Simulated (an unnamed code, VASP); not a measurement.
# SiO2: VASP beside the unnamed code

Wanted: the spread between two codes on one cell, functional and k mesh.

Calculated with the unnamed code; plane waves, with VASP 6.6.1 beside it; band structure at LDA.

## (1) Starting point

It takes space group I-42d (No. 122, tetragonal). Conventional cell: a = 4.748 Å, b = 4.748 Å, c = 7.488 Å, α = 90.00°, β = 90.00°, γ = 90.00°. Nearest to Si lie 4 O at 1.62 Å. Nearest to O lie 2 Si at 1.62 Å. Farther neighbours and most contacts between anions are not listed.

Structure file:

```xyz
6
Lattice="-2.3740 2.3740 3.7440 2.3740 -2.3740 3.7440 2.3740 2.3740 -3.7440" Properties=species:S:1:pos:R:3 pbc="T T T"
Si    0.0000    0.0000    0.0000
Si    0.0000    2.3740    1.8720
O     1.1870    2.9599    2.8080
O     0.5858    1.1870    0.9360
O    -1.1870    1.7882    2.8080
O    -0.5858    3.5611    0.9360
```

## (2) VASP: band structure, LDA

The same path points are solved in both programs, so levels can be compared one by one.

Lines of VASP's logs that name or quote its potential files are left out.

INCAR

```
SYSTEM = SiO2
PREC = Accurate
ENCUT = 440
EDIFF = 1E-08
NELM = 100
ISMEAR = 0
SIGMA = 0.01
LREAL = .FALSE.
ALGO = Normal
GGA = CA
NBANDS = 22
LORBIT = 11
LWAVE = .TRUE.
LCHARG = .FALSE.
KPAR = 8
```

POSCAR

```
SiO2
1.0
   -2.3740500000      2.3740500000      3.7440000000
    2.3740500000     -2.3740500000      3.7440000000
    2.3740500000      2.3740500000     -3.7440000000
Si O
2 4
Direct
    0.0000000000      0.0000000000      0.0000000000
    0.7500000000      0.2500000000      0.5000000000
    0.9983800000      0.6250000000      0.8733800000
    0.3750000000      0.2483800000      0.3733800000
    0.7516200000      0.1250000000      0.1266200000
    0.8750000000      0.0016200000      0.6266200000
```

KPOINTS

```
Automatic mesh
0
Gamma
4 4 4
0 0 0
```

KPOINTS_OPT

```
Line mode
12
Line-mode
Reciprocal
  0.00000000   0.00000000   0.00000000 GAMMA
  0.50000000  -0.50000000   0.00000000 X

  0.50000000  -0.50000000   0.00000000 X
  0.50000000  -0.50000000   0.20103795 Y

  0.50000000  -0.50000000   0.20103795 Y
  0.35051897  -0.35051897   0.35051897 S

  0.35051897  -0.35051897   0.35051897 S
  0.00000000   0.00000000   0.00000000 GAMMA

  0.00000000   0.00000000   0.00000000 GAMMA
  0.50000000   0.50000000  -0.50000000 Z

  0.50000000   0.50000000  -0.50000000 Z
  0.64948103   0.35051897  -0.35051897 S1

  0.64948103   0.35051897  -0.35051897 S1
  0.50000000   0.00000000   0.00000000 N

  0.50000000   0.00000000   0.00000000 N
  0.75000000  -0.25000000  -0.25000000 P

  0.75000000  -0.25000000  -0.25000000 P
  0.79896205   0.20103795  -0.50000000 Y1

  0.79896205   0.20103795  -0.50000000 Y1
  0.50000000   0.50000000  -0.50000000 Z

  0.50000000  -0.50000000   0.00000000 X
  0.75000000  -0.25000000  -0.25000000 P
```

The projector-augmented-wave data sets are Si_GW and O_GW (LDA family, release 64).

Command:

```console
$ mpirun -np 16 vasp_std
```

Numbers of over 12 decimals in the logs are rounded to 6 here.

The program printed:

```text
[banner, memory and clock lines left out]
running   16 mpi-ranks, on    1 nodes
 distrk:  each k-point on    2 cores,    8 groups
 distr:  one band on    1 cores,    2 groups

 POSCAR found type information on POSCAR SiO
 POSCAR found :  2 types and       6 ions
|                                                                             |
|           W    W    AA    RRRRR   N    N  II  N    N   GGGG   !!!           |
|           W    W   A  A   R    R  NN   N  II  NN   N  G    G  !!!           |
|           W    W  A    A  R    R  N N  N  II  N N  N  G       !!!           |
|           W WW W  AAAAAA  RRRRR   N  N N  II  N  N N  G  GGG   !            |
|           WW  WW  A    A  R   R   N   NN  II  N   NN  G    G                |
|           W    W  A    A  R    R  N    N  II  N    N   GGGG   !!!           |
|                                                                             |
|     For optimal performance we recommend to set                             |
|       NCORE = 2 up to number-of-cores-per-socket                            |
|     NCORE specifies how many cores store one orbital (NPAR=cpu/NCORE).      |
|     This setting can greatly improve the performance of VASP for DFT.       |
|     The default, NCORE=1 might be grossly inefficient on modern             |
|     multi-core architectures or massively parallel machines. Do your        |
|     Unfortunately you need to use the default for GW and RPA                |
|     calculations (for HF NCORE is supported but not extensively tested      |
|     yet).                                                                   |
|                                                                             |

 LDA part: xc-table for (Slater(with rela. corr.)+CA(PZ))
 , standard interpolation
 POSCAR, INCAR and KPOINTS ok, starting setup
 FFT: planning ... GRIDC
 FFT: planning ... GRID_SOFT
 FFT: planning ... GRID
 WAVECAR not read
 entering main loop
       N       E                     dE             d eps       ncg     rms          rms(c)
DAV:   1     0.226083459367E+03    0.22608E+03   -0.15771E+04   682   0.129E+03
DAV:   2    -0.403684564622E+02   -0.26645E+03   -0.24783E+03   872   0.484E+02
DAV:   3    -0.579473657933E+02   -0.17579E+02   -0.17446E+02   808   0.113E+02
DAV:   4    -0.584651184409E+02   -0.51775E+00   -0.51660E+00   842   0.245E+01
DAV:   5    -0.584851573637E+02   -0.20039E-01   -0.20033E-01   826   0.415E+00    0.149E+01
DAV:   6    -0.521152765209E+02    0.63699E+01   -0.24478E+01   944   0.515E+01    0.449E+00
DAV:   7    -0.519782673043E+02    0.13701E+00   -0.60647E-01   724   0.542E+00    0.280E+00
DAV:   8    -0.518889959593E+02    0.89271E-01   -0.16430E-01   736   0.634E+00    0.414E-01
DAV:   9    -0.518879603283E+02    0.10356E-02   -0.29285E-02  1024   0.190E+00    0.112E-01
DAV:  10    -0.518883943038E+02   -0.43398E-03   -0.12900E-03   922   0.336E-01    0.334E-02
DAV:  11    -0.518883769281E+02    0.17376E-04   -0.14883E-04   924   0.108E-01    0.122E-02
DAV:  12    -0.518883772957E+02   -0.36753E-06   -0.11712E-05   792   0.331E-02    0.647E-03
DAV:  13    -0.518883774063E+02   -0.11060E-06   -0.23201E-06   912   0.165E-02    0.213E-03
DAV:  14    -0.518883773665E+02    0.39789E-07   -0.17061E-07   856   0.464E-03    0.822E-04
DAV:  15    -0.518883773537E+02    0.12787E-07   -0.88570E-08   856   0.277E-03    0.147E-04
DAV:  16    -0.518883773542E+02   -0.53387E-09   -0.22578E-09   520   0.591E-04
   1 F= -.51888377E+02 E0= -.51888377E+02  d E =-.296384E-40
 Start KPOINTS_OPT (optional k-point list driver)
k-point batch [1-13\132]
       N       E                     dE             ncg
DAV:   1     0.503800656641E+03   -0.57231E+04      684
DAV:   2    -0.268137388004E+04   -0.31852E+04      882
DAV:   3    -0.290423029158E+04   -0.22286E+03      792
DAV:   4    -0.291332212624E+04   -0.90918E+01      864
DAV:   5    -0.291352697091E+04   -0.20484E+00      836
DAV:   6    -0.291354676164E+04   -0.19791E-01      994
DAV:   7    -0.291354699743E+04   -0.23579E-03      810
DAV:   8    -0.291354701502E+04   -0.17588E-04      962
DAV:   9    -0.291354701527E+04   -0.24387E-06      738
DAV:  10    -0.291354701529E+04   -0.20282E-07      568
DAV:  11    -0.291354701529E+04   -0.21682E-08      514
[...]
k-point batch [131-132\132]
       N       E                     dE             ncg
DAV:   1     0.100767120666E+05   -0.17450E+04      110
DAV:   2     0.958950127693E+04   -0.48721E+03      136
DAV:   3     0.955876043688E+04   -0.30741E+02      120
DAV:   4     0.955750670462E+04   -0.12537E+01      136
DAV:   5     0.955742864974E+04   -0.78055E-01      144
DAV:   6     0.955742704428E+04   -0.16055E-02      152
DAV:   7     0.955742703130E+04   -0.12986E-04      136
DAV:   8     0.955742703091E+04   -0.38941E-06      136
DAV:   9     0.955742703089E+04   -0.23252E-07      136
DAV:  10     0.955742703088E+04   -0.71850E-09       80
 writing wavefunctions
```

Parts of OUTCAR (step 2):

```text
ion  position               nearest neighbor table
   1  0.000  0.000  0.000-   3 1.62   4 1.62   5 1.62   6 1.62   2 3.02   2 3.02   2 3.02   2 3.02

  LATTYP: Found a body centered tetragonal cell.
 ALAT       =     4.7481000000
 C/A-ratio  =     1.5770518734

 Subroutine GETGRP returns: Found  8 space group operations
 (whereof  4 operations were pure point group operations)

The static configuration has the point symmetry S_4 .
 The point group associated with its full space group is D_2d.

 Found     13 irreducible k-points:

   k-points           NKPTS =     13   k-points in BZ     NKDIM =     13   number of bands    NBANDS=     22

   dimension x,y,z NGX =    36 NGY =   36 NGZ =   36
   dimension x,y,z NGXF=    72 NGYF=   72 NGZF=   72

   ENCUT  =  440.0 eV  32.34 Ry    5.69 a.u.   8.60  8.60  8.60*2*pi/ulx,y,z

   NELECT =      32.0000    total number of electrons

 k-points in reciprocal lattice and weights: Automatic mesh
   0.00000000  0.00000000  0.00000000       0.016
   0.25000000  0.00000000  0.00000000       0.125
   0.50000000  0.00000000  0.00000000       0.062
   0.25000000  0.25000000  0.00000000       0.125
   0.50000000  0.25000000  0.00000000       0.250
  -0.25000000  0.25000000  0.00000000       0.062
   0.50000000  0.50000000  0.00000000       0.031
   0.25000000  0.25000000  0.25000000       0.031
  -0.25000000  0.25000000  0.25000000       0.062
   0.50000000  0.50000000  0.25000000       0.062
  -0.25000000  0.50000000  0.25000000       0.125
  -0.25000000 -0.25000000  0.25000000       0.031
   0.50000000  0.50000000  0.50000000       0.016

 average (electrostatic) potential at core
       1 -72.8485       2 -72.8485       3 -74.7069       4 -74.7069       5 -74.7069
       6 -74.7069

 E-fermi :  -0.4523

 k-point     1 :       0.0000    0.0000    0.0000
  band No.  band energies     occupation
    ...
     12      -1.9186      2.00000
     13      -1.8853      2.00000
     14      -1.5659      2.00000
     15      -0.5443      2.00000
     16      -0.5443      2.00000
     17       5.2782      0.00000
     18       7.8794      0.00000
     19      10.5267      0.00000
     20      10.5297      0.00000
     21      10.6180      0.00000
    ...

 k-point     2 :       0.2500    0.0000    0.0000
  band No.  band energies     occupation
    ...
     12      -1.9503      2.00000
     13      -1.8733      2.00000
     14      -1.4086      2.00000
     15      -0.6394      2.00000
     16      -0.6284      2.00000
     17       6.2173      0.00000
     18       8.4649      0.00000
     19       9.3627      0.00000
     20       9.9569      0.00000
     21      10.5399      0.00000
    ...

 k-point     3 :       0.5000    0.0000    0.0000
  band No.  band energies     occupation
    ...
     12      -2.0114      2.00000
     13      -1.8262      2.00000
     14      -1.2232      2.00000
     15      -0.8268      2.00000
     16      -0.7278      2.00000
     17       7.6626      0.00000
     18       8.4039      0.00000
     19       9.2278      0.00000
     20       9.4384      0.00000
     21      10.3818      0.00000
    ...

  Total       -2.3585780     -2.3585780     -3.3732962      0.0000000      0.0000000      0.0000000
  in kB      -44.7698118    -44.7698118    -64.0308842      0.0000000      0.0000000      0.0000000
  external PRESSURE =     -51.1901693 kB  Pullay stress =       0.0000000 kB

  energy-cutoff  :      440.00
  volume of cell :       84.41
      direct lattice vectors                 reciprocal lattice vectors
    -2.374050000  2.374050000  3.744000000     0.000000000  0.210610560  0.133547009
     2.374050000 -2.374050000  3.744000000     0.210610560  0.000000000  0.133547009
     2.374050000  2.374050000 -3.744000000     0.210610560  0.210610560  0.000000000

 POSITION                                       TOTAL-FORCE (eV/Angst)
 -----------------------------------------------------------------------------------
      0.00000      0.00000      0.00000         0.000000     -0.000000     -0.000000
      0.00000      2.37405      1.87200         0.000000     -0.000000      0.000000
      1.18702      2.95987      2.80800         0.000000     -0.253469      0.000000
      0.58582      1.18702      0.93600        -0.253469     -0.000000      0.000000
     -1.18702      1.78823      2.80800         0.000000      0.253469     -0.000000
     -0.58582      3.56107      0.93600         0.253469      0.000000     -0.000000
 -----------------------------------------------------------------------------------
    total drift:                                0.000003      0.000003      0.000004

  FREE ENERGIE OF THE ION-ELECTRON SYSTEM (eV)
  ---------------------------------------------------
  free  energy   TOTEN  =       -51.8883773542 eV

  energy  without entropy=      -51.8883773542  energy(sigma->0) =      -51.88837735

 total charge
# of ion       s       p       d       tot
------------------------------------------
    1        0.623   0.972   0.512   2.107
    2        0.623   0.972   0.512   2.107
    3        1.514   3.621   0.000   5.135
    4        1.514   3.621   0.000   5.135
    5        1.514   3.621   0.000   5.135
    6        1.514   3.621   0.000   5.135
--------------------------------------------------
tot          7.302  16.427   1.024  24.753

[... 3 further parts left out ...]
```

The run ends at a pressure of -5.12 GPa, with forces up to 0.25 eV/Å.

(Continued in part 2 of 2.)

[Lines on the potential files, build, host, timing and source positions are cut from VASP's logs without a mark.]

[Logs are printed without paths, hosts, clocks, repeated set-up lines and the standing remarks that a program may print on its own settings, such as how far it seeks lower states.]

[Hosts, paths, dates, database ids (printed as entryN), source tags and the programs' standing remarks are cut or masked in the printed files.]
